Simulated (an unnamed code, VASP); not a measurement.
## Cross-check of ZnSe (Stilleite) between VASP and the unnamed code

Aim: how closely do two programs agree when they are given the same cell, functional and k mesh? The structure shown is the end of the unnamed-code relaxation below.

Program: the unnamed code. Level of theory: plane waves, with VASP 6.6.1 beside it; LDA. Results are calculated unless marked as measured.

## Step 1: The structure

The structure is orthorhombic, space group Imm2 (No. 44). The conventional cell has a = 3.937 Å, b = 3.976 Å, c = 5.533 Å, α = 90.00°, β = 90.00°, γ = 90.00°. Nearest to Zn lie 4 Se at 2.41 to 2.42 Å. Nearest to Se lie 4 Zn at 2.41 to 2.42 Å. Farther neighbours and most contacts between anions are not listed.

## Step 2: unnamed code: relaxation, LDA

The unnamed code runs on its PAW soft_1 files.

This run makes the geometry at which the two programs are then compared.

Contents of input.yaml:

```yaml
crystal:
  lattice:
    - [0.0139183771, 2.7975938027, 2.7836754256]
    - [2.7975938027, 0.0139183771, 2.7836754256]
    - [2.8115121799, 2.8115121799, 0.0]
  atoms:
    - { symbol: Zn, position: [0.0, 0.0, 0.0] }
    - { symbol: Se, position: [0.75, 0.75, 0.75] }
  conventional_axes: [[0, 0, 1], [1, -1, 0], [1, 1, -1]]
kpoints:
  mp_grid: { grid: [12, 12, 12] }
hamiltonian:
  xc: lda
  pseudopotentials: { kind: paw, paw: { folder: soft_1 }, xc_functional: pbe }
scf:
  occupations: { method: gaussian, width: 0.02 }
output:
  forces: true
  stress: true
  eigenvalues: true
relax:
  adjacent_minimum: "off"
  f_tol: 0.001
  max_steps: 60
  cell: { stress_tol: 0.01, fix: [a, angles] }
```

Started as:

```bash
$ dft run input.yaml --threads 4 --pin off --max-ram 10240MiB --backend cpu --events-out ev --progress --plain --runs-dir out
```

Numbers of over 12 decimals in the logs are rounded to 6 here.

The log of the run:

```text
Engine: dft, aarch64-unknown-linux-gnu
Pseudopotentials: kind: paw
Pseudopotential: Zn, paw, valence charge 12, recommended cutoff 420 eV (normal), soft_1/Zn.paw
Pseudopotential: Se, paw, valence charge 16, recommended cutoff 420 eV (normal), soft_1/Se.paw
Functional definition: SPW92
  exchange = slater_x
  correlation = pw_c
Crystal: 2 atoms, lattice volume = 43.572 Å³
Basis set: ecut = 420 eV, 869 PW (Γ)
Bands: 18, of which v1, the nominal top of the filled ones, is band 14 counted from 1 (13 counted from 0)
Symmetry: 4 space group operations
Space group: Imm2 (ITA 44), of the structure as read, at distance tolerance 3.5e-5 Å
k-points: 280 of 1728 (time reversal used)
Non-local potential: Zn, projectors of the file, l = 0: 2, l = 1: 2, l = 2: 3, l = 3: 1
Non-local potential: Se, projectors of the file, l = 0: 2, l = 1: 2, l = 2: 3, l = 3: 1
PAW form: soft (Blöchl's): semilocal exchange-correlation on the pseudo side does not see the compensation charge
PAW frozen core: Zn, regenerated for the run's functional, and the local potential with it (the file was generated under x = pbe(κ = 0.804, μ = 0.219515), c = pbe(β = 0.066725))
PAW frozen core: Se, regenerated for the run's functional, and the local potential with it (the file was generated under x = pbe(κ = 0.804, μ = 0.219515), c = pbe(β = 0.066725))
PAW one-centre angular grid: Zn, 590 points (default); XC on 64 Gauss nodes
PAW one-centre angular grid: Se, 590 points (default); XC on 64 Gauss nodes
Initial density: superposition of atomic densities (chi_scale 0.1, normalization cell, long waves kept (reshape's long-wave potential 0.00 eV rms))
Initial wavefunctions: pseudopotential atomic-orbital guess
Functional: x = slater, c = lda
SCF iter   1: F=—  HF=-8631.206968 eV  |F-HF|=—  |Δ(HF+E_count)|=         —  Δρ=5.95e-2  dr2=9.90e-1  ethr=3.10e-3  ⟨swp⟩=6.0  Hψ=27449  notcnv=0
preconditioner: auto → none  [insulator: Δε(μ)=1.172 eV  Ē_g=12.974 eV  σ=0.020 eV  W_gap=1.00  n_scr=14 (ndim 8)  ℏωp=23.9 eV  f_vac=0.038  D(μ)=0.00/eV (n_scr^D=0)  ε∞_Penn≈4.4]
SCF iter   2: F=—  HF=-8630.953772 eV  |F-HF|=—  |Δ(HF+E_count)|=   2.53e-1  Δρ=2.67e-2  dr2=1.93e-1  ethr=3.10e-3  ⟨swp⟩=3.0  Hψ=11665  notcnv=0
SCF iter   3: F=—  HF=-8630.867333 eV  |F-HF|=—  |Δ(HF+E_count)|=   8.64e-2  Δρ=1.16e-2  dr2=3.11e-2  ethr=6.88e-4  ⟨swp⟩=2.0  Hψ=10611  notcnv=0
SCF iter   4: F=—  HF=-8630.859266 eV  |F-HF|=—  |Δ(HF+E_count)|=   8.07e-3  Δρ=2.78e-3  dr2=1.86e-3  ethr=1.11e-4  ⟨swp⟩=2.4  Hψ=10776  notcnv=0
SCF iter   5: F=—  HF=-8630.859537 eV  |F-HF|=—  |Δ(HF+E_count)|=   2.71e-4  Δρ=1.03e-3  dr2=3.11e-4  ethr=6.63e-6  ⟨swp⟩=2.0  Hψ=8694  notcnv=0
SCF iter   6: F=—  HF=-8630.859596 eV  |F-HF|=—  |Δ(HF+E_count)|=   5.84e-5  Δρ=6.40e-5  dr2=1.21e-6  ethr=1.11e-6  ⟨swp⟩=2.0  Hψ=9317  notcnv=0
SCF iter   7: F=—  HF=-8630.859594 eV  |F-HF|=—  |Δ(HF+E_count)|=   1.94e-6  Δρ=2.53e-5  dr2=2.74e-7  ethr=3.57e-10  ⟨swp⟩=7.7  Hψ=30235  notcnv=0
SCF iter   8: F=-8630.859594 eV  HF=-8630.859594 eV  |F-HF|=1.44e-8  |Δ(HF+E_count)|=   1.11e-7  Δρ=9.14e-6  dr2=1.86e-8  ethr=3.57e-10  ⟨swp⟩=5.8  Hψ=23371  notcnv=0
SCF 1 converged in 8 iterations: F = -8630.859594 eV  dr2 = 1.86e-8
  greatest PAW one-centre occupation: 1.000 electrons in one spin orbital (limit 2), on the Se atom at site 1 (counted from 0), in its partial waves of l = 2
relax step   1: F+E_penalty+E_count = -8630.85959374 eV  Δ(F+E_penalty+E_count) = +0.000e0 eV  max|allowed force component| = 5.880e-2 eV/Å  Δτ_max = 0.0000 Å  P = -0.691 GPa  Ω = 43.572 Å³  fix = [a, alpha, beta, gamma]  reactions: a -1.391 GPa  (8 SCF iters, dr2 threshold 1.00e-7 eV, accepted)
[...]
relax step   2: F+E_penalty+E_count = -8630.86026953 eV  Δ(F+E_penalty+E_count) = -6.758e-4 eV  max|allowed force component| = 3.189e-2 eV/Å  Δτ_max = 0.0026 Å  P = -0.397 GPa  Ω = 43.382 Å³  energy of the carried Pulay correction = +4.677e-5 eV  fix = [a, alpha, beta, gamma]  reactions: a -1.068 GPa  (4 SCF iters, dr2 threshold 2.00e-7 eV, accepted)
[...]
relax step   3: F+E_penalty+E_count = -8630.86042414 eV  Δ(F+E_penalty+E_count) = -1.546e-4 eV  max|allowed force component| = 6.717e-4 eV/Å  Δτ_max = 0.0023 Å  P = -0.278 GPa  Ω = 43.306 Å³  energy of the carried Pulay correction = +6.578e-5 eV  fix = [a, alpha, beta, gamma]  reactions: a -0.841 GPa  (5 SCF iters, dr2 threshold 8.03e-8 eV, accepted)
[...]
relax step   4: F+E_penalty+E_count = -8630.86035797 eV  Δ(F+E_penalty+E_count) = +6.617e-5 eV  max|allowed force component| = 7.080e-4 eV/Å  Δτ_max = 0.0000 Å  P = -0.277 GPa  Ω = 43.306 Å³  fix = [a, alpha, beta, gamma]  reactions: a -0.841 GPa  stress off target by 6.42e-3 GPa on what of the cell is left free  SCF on the basis re-selected at this cell (its energy is not comparable with the rows above)  (6 SCF iters)
basis re-selected at this cell: Δ(F+E_penalty+E_count) = +6.617e-5 eV, ΔP = +0.000 GPa vs the last step (what re-selecting the basis moved, of the pressure what is left beyond the Pulay correction that the steps carried, after the strain that the cell walked since its last selection, with what the two solves' SCF thresholds leave and, on support functions, any second-order correction that the steps lacked; it is no m [...]
SCF converged after 6 iterations
Free energy (F): -8630.860358 eV
Harris-Foulkes:  -8630.860358 eV  (|F-HF|=1.82e-12)
Internal energy: -8630.860358 eV  (E = F + TS)
E sigma→0 (E₀):  -8630.860358 eV
Fermi energy:    7.531051 eV
--- Per-component energies (eV) ---
  E_band       = -385.752163
  E_kinetic    = 260.561155
  E_local      = -4774.284732  (includes V_loc(G=0)·N_el)
  E_nonlocal   = 471.766103
  E_hartree    = 2208.010863
  E_xc         = -163.082766
  E_vxc        = -142.945192  (∫ρ·V_xc dr)
  E_paw        = -3871.116994  (= ΣΔE_a)
  E_vpaw       = -616.870632  (= ΣTr[D̂ρ^β])
  E_aug_tail   = -0.000627  (compensation charges beyond the density's cutoff)
  E_ewald      = -2766.487863
  E_core_change = 3.774503  (= ΣΔE_core)
  E_smearing   = -0.000000  (= −TS)
  E_closure    = -0.000000  (closes the sum)
  Σ components = -8630.860358   (vs F -8630.860358, Δ=0.00e0)
--- Forces (eV/Å), atoms counted from 1 ---
  atom   1  Zn     0.00000000     0.00000000    -0.00070794
  atom   2  Se    -0.00000000    -0.00000000     0.00070796
  max |Σ_I F_I| component: 1.42e-8 eV/Å
--- Stress (GPa, compression-positive) ---
       -0.419458      -0.421524      -0.000000
       -0.421524      -0.419458      -0.000000
       -0.000000      -0.000000       0.006422
  P = ⅓ Tr σ = -0.2775 GPa (-2.775 kbar)
--- Band table (eV; the first three rows and the last of 280) ---
  k-point 0: bands = [... 10 lower, 0.4610, 6.8590, 6.9181, 6.9301, 8.1320, 12.5435, 12.6008, 12.6645]
  k-point 1: bands = [... 10 lower, 0.4599, 6.0762, 6.8316, 6.8382, 8.7822, 12.5011, 12.7160, 12.7909]
  k-point 2: bands = [... 10 lower, 0.4581, 4.8460, 6.6353, 6.6377, 9.4403, 12.6685, 13.0299, 13.0744]
  k-point 279: bands = [... 10 lower, 0.6667, 1.9011, 4.4214, 4.5287, 9.5588, 10.1598, 17.8341, 18.3127]
--- Relaxed structure (3 steps of the walk, 3 accepted, 1 SCFs on fresh bases) ---
  F+E_penalty+E_count = -8630.86035797 eV   max|allowed force component| = 7.080e-4 eV/Å   (the final SCF, on the basis selected at the relaxed cell)
  cell:  # Å, volume = 43.3057 Å³
    - [0.013750, 2.797762, 2.766331]
    - [2.797762, 0.013750, 2.766331]
    - [2.8115121799, 2.8115121799, 5.049997931623562e-11]
  atoms:
    - { symbol: Zn, position: [-0.000876716, -0.000876716, 0.000876716] }
    - { symbol: Se, position: [0.750877, 0.750877, 0.749123] }
```

Wall time 30 s (4 threads of Arm Neoverse V1, shared host); peak memory 0.56 GiB.

Reading the cycles: dr2 is the Hartree energy of the density residual (eV), the measure of convergence; HF is the Harris–Foulkes estimate of the energy, which meets the free energy F at convergence.

## Step 3: VASP: single point, LDA, pair 1

The same cell, functional (in two slightly different forms), mesh and smearing now go to VASP, with its own data sets.

Lines of VASP's logs that name or quote its potential files are left out.

Contents of INCAR:

```
SYSTEM = ZnSe
PREC = Accurate
ENCUT = 500
EDIFF = 1E-06
NELM = 120
ISMEAR = 0
SIGMA = 0.02
LREAL = .FALSE.
ALGO = Normal
GGA = CA
NBANDS = 15
LORBIT = 11
LWAVE = .FALSE.
LCHARG = .FALSE.
ISIF = 2
LASPH = .TRUE.
GGA_COMPAT = .FALSE.
EFERMI = MIDGAP
KPAR = 2
```

Contents of POSCAR:

```
ZnSe
1.0
    0.0137499155      2.7977622644      2.7663305925
    2.7977622644      0.0137499155      2.7663305925
    2.8115121799      2.8115121799      0.0000000001
Zn Se
1 1
Direct
    0.9991232844      0.9991232844      0.0008767156
    0.7508767156      0.7508767156      0.7491232844
```

Contents of KPOINTS:

```
Automatic mesh
0
Gamma
12 12 12
0 0 0
```

Potentials, in the order of the species: Zn and Se (LDA family, release 64).

Started as:

```bash
$ mpirun -np 2 vasp_std
```

The log of the run:

```text
[banner, memory and clock lines left out]
running    2 mpi-ranks, on    1 nodes
 distrk:  each k-point on    1 cores,    2 groups
 distr:  one band on    1 cores,    1 groups

 POSCAR found type information on POSCAR ZnSe
 POSCAR found :  2 types and       2 ions
 LDA part: xc-table for (Slater(with rela. corr.)+CA(PZ))
 , standard interpolation
 POSCAR, INCAR and KPOINTS ok, starting setup
 FFT: planning ... GRIDC
 FFT: planning ... GRID_SOFT
 FFT: planning ... GRID
 WAVECAR not read
 entering main loop
       N       E                     dE             d eps       ncg     rms          rms(c)
DAV:   1     0.849284546014E+02    0.84928E+02   -0.87695E+03  8432   0.136E+03
DAV:   2    -0.220276229693E+01   -0.87131E+02   -0.82354E+02  9219   0.258E+02
DAV:   3    -0.763658185757E+01   -0.54338E+01   -0.54100E+01 10297   0.641E+01
DAV:   4    -0.768307111285E+01   -0.46489E-01   -0.46482E-01 10003   0.629E+00
DAV:   5    -0.768330705195E+01   -0.23594E-03   -0.23594E-03 10724   0.413E-01    0.525E+00
DAV:   6    -0.740300795901E+01    0.28030E+00   -0.59327E-01 12087   0.273E+01    0.397E+00
DAV:   7    -0.737686547092E+01    0.26142E-01   -0.16415E-01  9961   0.411E+00    0.164E+00
DAV:   8    -0.737245189630E+01    0.44136E-02   -0.35680E-03 12625   0.833E-01    0.425E-01
DAV:   9    -0.737189296315E+01    0.55893E-03   -0.95339E-04 10101   0.262E-01    0.588E-02
DAV:  10    -0.737191042830E+01   -0.17465E-04   -0.11705E-04 10412   0.117E-01    0.185E-02
DAV:  11    -0.737190334195E+01    0.70863E-05   -0.15469E-05 12817   0.645E-02    0.449E-03
DAV:  12    -0.737190338364E+01   -0.41688E-07   -0.25381E-06  9568   0.119E-02
   1 F= -.73719034E+01 E0= -.73719034E+01  d E =0.000000E+00
```

From OUTCAR (step 3):

```text
ion  position               nearest neighbor table
   1  0.999  0.999  0.001-   2 2.41   2 2.41   2 2.42   2 2.42
   2  0.751  0.751  0.749-   1 2.41   1 2.41   1 2.42   1 2.42

  LATTYP: Found a body centered orthorhombic cell.
 ALAT       =     3.9371880216
 B/A-ratio  =     1.0098777690
 C/A-ratio  =     1.4052316411

 Subroutine GETGRP returns: Found  4 space group operations
 (whereof  4 operations were pure point group operations)

The static configuration has the point symmetry C_2v.

 Found    280 irreducible k-points:

   k-points           NKPTS =    280   k-points in BZ     NKDIM =    280   number of bands    NBANDS=     15

   dimension x,y,z NGX =    30 NGY =   30 NGZ =   30
   dimension x,y,z NGXF=    60 NGYF=   60 NGZF=   60

   ENCUT  =  500.0 eV  36.75 Ry    6.06 a.u.   7.17  7.17  7.25*2*pi/ulx,y,z

   NELECT =      18.0000    total number of electrons

 k-points in reciprocal lattice and weights: Automatic mesh
   0.00000000  0.00000000  0.00000000       0.001
   0.08333333  0.00000000 -0.00000000       0.002
   0.16666667  0.00000000 -0.00000000       0.002
   0.25000000 -0.00000000 -0.00000000       0.002
   0.33333333  0.00000000  0.00000000       0.002
   0.41666667 -0.00000000  0.00000000       0.002
   0.50000000 -0.00000000 -0.00000000       0.001
   0.08333333  0.08333333  0.00000000       0.001
   0.16666667  0.08333333  0.00000000       0.002
[...]
0.25000000  0.25000000  0.50000000       0.001
  -0.25000000  0.25000000  0.50000000       0.001

 average (electrostatic) potential at core
       1 -37.8824       2 -61.8342

 E-fermi :   2.6065

 k-point     1 :       0.0000    0.0000    0.0000
  band No.  band energies     occupation
    ...
      5      -4.5096      2.00000
      6      -4.5066      2.00000
      7       1.9124      2.00000
      8       1.9721      2.00000
      9       1.9838      2.00000
     10       3.2291      0.00000
     11       7.5842      0.00000
     12       7.6413      0.00000
     13       7.7050      0.00000
     14      11.7992      0.00000
    ...

 k-point     2 :       0.0833    0.0000   -0.0000
  band No.  band energies     occupation
    ...
      5      -4.5104      2.00000
      6      -4.5076      2.00000
      7       1.1772      2.00000
      8       1.8308      2.00000
      9       1.9013      2.00000
     10       3.8651      0.00000
     11       7.6088      0.00000
     12       7.7170      0.00000
     13       7.7988      0.00000
     14      12.2811      0.00000
    ...

 k-point     3 :       0.1667    0.0000   -0.0000
  band No.  band energies     occupation
    ...
      5      -4.5116      2.00000
      6      -4.5091      2.00000
      7      -0.0530      2.00000
      8       1.6241      2.00000
      9       1.7021      2.00000
     10       4.4959      0.00000
     11       7.7764      0.00000
     12       8.0173      0.00000
     13       8.0995      0.00000
     14      12.3223      0.00000
    ...

  Total       -0.0133426     -0.0133426      0.1004497     -0.1139573     -0.0000000     -0.0000000
  in kB       -0.4936357     -0.4936357      3.7163268     -4.2160658     -0.0000000     -0.0000000
  external PRESSURE =       0.9096851 kB  Pullay stress =       0.0000000 kB

  energy-cutoff  :      500.00
  volume of cell :       43.31
      direct lattice vectors                 reciprocal lattice vectors
     0.013749915  2.797762264  2.766330593    -0.179596905  0.179596905  0.180744847
     2.797762264  0.013749915  2.766330593     0.179596905 -0.179596905  0.180744847
     2.811512180  2.811512180  0.000000000     0.177840240  0.177840240 -0.180744847

 POSITION                                       TOTAL-FORCE (eV/Angst)
 -----------------------------------------------------------------------------------
      2.81151      2.81151      5.52781        -0.000000     -0.000000     -0.001714
      4.21727      4.21727      4.15435         0.000000      0.000000      0.001714
 -----------------------------------------------------------------------------------
    total drift:                               -0.000000     -0.000000     -0.000762

  FREE ENERGIE OF THE ION-ELECTRON SYSTEM (eV)
  ---------------------------------------------------
  free  energy   TOTEN  =        -7.3719033836 eV

  energy  without entropy=       -7.3719033836  energy(sigma->0) =       -7.37190338

 total charge
# of ion       s       p       d       tot
------------------------------------------
    1        0.558   0.494   9.789  10.841
    2        1.440   2.440   0.035   3.915
--------------------------------------------------
tot          1.998   2.934   9.824  14.756

[... 3 further parts left out ...]
```

The run ends at a pressure of 0.09 GPa, with forces up to 0.0017 eV/Å.

## Step 4: Side by side

Known differences besides the potentials themselves: the two LDA forms differ slightly; the data sets hold 28 valence electrons in the unnamed code (on its PAW soft_1 files) and 18 in VASP; the cutoff is 420 eV in the unnamed code and 500 eV in VASP; VASP's log shows a relativistic correction to its local exchange, the unnamed code's none; the unnamed code's pressure holds a Pulay correction, VASP's none. Total energies have different zeros and are not compared.

The two programs side by side:

```csv
quantity,unnamed code,VASP,difference
pressure (GPa),-0.28,0.09,-0.37
gap on the k mesh (eV),1.202,1.245,-0.043
```

A gap on the mesh is an upper bound, since the band edges may lie between its points.

## Step 5: unnamed code: relaxation, LDA

This run makes the geometry at which the two programs are then compared. The cell compared in this pair holds 43.47 Å³, against 43.31 Å³ for the pair before.

The structure compared here is the end of the unnamed-code relaxation.

input.yaml, the sections that differ from step 2:

```yaml
crystal:
  lattice:
    - [0.0276682926, 2.8116806415, 2.7663305925]
    - [2.8116806415, 0.0276682926, 2.7663305925]
    - [2.8393489342, 2.8393489342, 1.0e-10]
  atoms:
    - { symbol: Zn, position: [-0.0008767156, -0.0008767156, 0.0008767156] }
    - { symbol: Se, position: [0.7508767156, 0.7508767156, 0.7491232844] }
  conventional_axes: [[0, 0, 1], [1, -1, 0], [1, 1, -1]]
# kpoints, hamiltonian, scf, output, relax: as in step 2
```

Started as:

```bash
$ dft run input.yaml --threads 4 --pin off --max-ram 10240MiB --backend cpu --events-out ev --progress --plain --runs-dir out
```

The log of the run:

```text
[...]
Crystal: 2 atoms, lattice volume = 43.734 Å³
Basis set: ecut = 420 eV, 881 PW (Γ)
Bands: 18, of which v1, the nominal top of the filled ones, is band 14 counted from 1 (13 counted from 0)
Symmetry: 4 space group operations
[...]
k-points: 280 of 1728 (time reversal used)
[...]
k-point 279: bands = [... 10 lower, 0.6338, 1.9110, 4.2917, 4.5025, 9.4482, 10.0699, 17.8232, 18.2146]
--- Relaxed structure (3 steps of the walk, 3 accepted, 1 SCFs on fresh bases) ---
[...]
cell:  # Å, volume = 43.4671 Å³
    - [0.027507, 2.811842, 2.749102]
    - [2.811842, 0.027507, 2.749102]
    - [2.839349, 2.839349, 1.013195865730791e-10]
  atoms:
    - { symbol: Zn, position: [-0.00174743, -0.00174743, 0.00174743] }
    - { symbol: Se, position: [0.751747, 0.751747, 0.748253] }
[key lines of the parts left out:]
SCF converged after 7 iterations
Free energy (F): -8630.857026 eV
Fermi energy:    7.479989 eV
P = ⅓ Tr σ = -0.5478 GPa (-5.478 kbar)
```

Run time: 31 s. Hardware: 4 threads of Arm Neoverse V1, shared host; peak memory 0.56 GiB.

## Step 6: VASP: single point, LDA, pair 2

The same cell, functional (in two slightly different forms), mesh and smearing now go to VASP, with its own data sets.

INCAR is that of step 3.

Contents of POSCAR:

```
ZnSe
1.0
    0.0275074207      2.8118415134      2.7491022480
    2.8118415134      0.0275074207      2.7491022480
    2.8393489342      2.8393489342      0.0000000001
Zn Se
1 1
Direct
    0.9982525699      0.9982525699      0.0017474301
    0.7517474301      0.7517474301      0.7482525699
```

KPOINTS is that of step 3.

Started as:

```bash
$ mpirun -np 2 vasp_std
```

The log of the run:

```text
[... set-up lines as in an earlier step ...]
 entering main loop
       N       E                     dE             d eps       ncg     rms          rms(c)
DAV:   1     0.856678739608E+02    0.85668E+02   -0.87138E+03  8408   0.135E+03
DAV:   2    -0.216773342255E+01   -0.87836E+02   -0.82946E+02  9317   0.259E+02
DAV:   3    -0.763396830099E+01   -0.54662E+01   -0.54425E+01 10276   0.642E+01
DAV:   4    -0.768011455704E+01   -0.46146E-01   -0.46140E-01  9905   0.627E+00
[...]
DAV:  10    -0.736898419982E+01   -0.17322E-04   -0.11544E-04 10209   0.116E-01    0.184E-02
DAV:  11    -0.736897731526E+01    0.68846E-05   -0.15217E-05 12907   0.641E-02    0.432E-03
DAV:  12    -0.736897736271E+01   -0.47444E-07   -0.25407E-06  9582   0.118E-02
   1 F= -.73689774E+01 E0= -.73689774E+01  d E =0.000000E+00
```

Hardware: 2 MPI ranks of Intel Xeon Platinum 8488C (Sapphire Rapids), shared host.

Parts of OUTCAR (step 6):

```text
  Total       -0.1243467     -0.1243467      0.0980351     -0.2248266     -0.0000000     -0.0000000
  in kB       -4.5833601     -4.5833601      3.6135271     -8.2869973     -0.0000000     -0.0000000
  external PRESSURE =      -1.8510644 kB  Pullay stress =       0.0000000 kB

 POSITION                                       TOTAL-FORCE (eV/Angst)
 -----------------------------------------------------------------------------------
      2.83935      2.83935      5.48860         0.000000      0.000000     -0.002777
      4.25902      4.25902      4.13326        -0.000000     -0.000000      0.002777
 -----------------------------------------------------------------------------------
    total drift:                               -0.000000     -0.000000     -0.001214

  FREE ENERGIE OF THE ION-ELECTRON SYSTEM (eV)
  ---------------------------------------------------
  free  energy   TOTEN  =        -7.3689773627 eV

  energy  without entropy=       -7.3689773627  energy(sigma->0) =       -7.36897736

[... 1 part as in an earlier step ...]

[... 2 further parts left out ...]
[key lines of the parts left out:]
E-fermi :   2.5733
```

The run ends at a pressure of -0.19 GPa, with forces up to 0.0028 eV/Å.

[end of part 1 of 2]

[Lines on the potential files, build, host, timing and source positions are cut from VASP's logs without a mark.]

[Logs are printed without paths, hosts, clocks, repeated set-up lines and the standing remarks that a program may print on its own settings, such as how far it seeks lower states.]

[Hosts, paths, dates, database ids (printed as entryN), source tags and the programs' standing remarks are cut or masked in the printed files.]

[VASP runs that did not converge can be left out without a line of their own.]
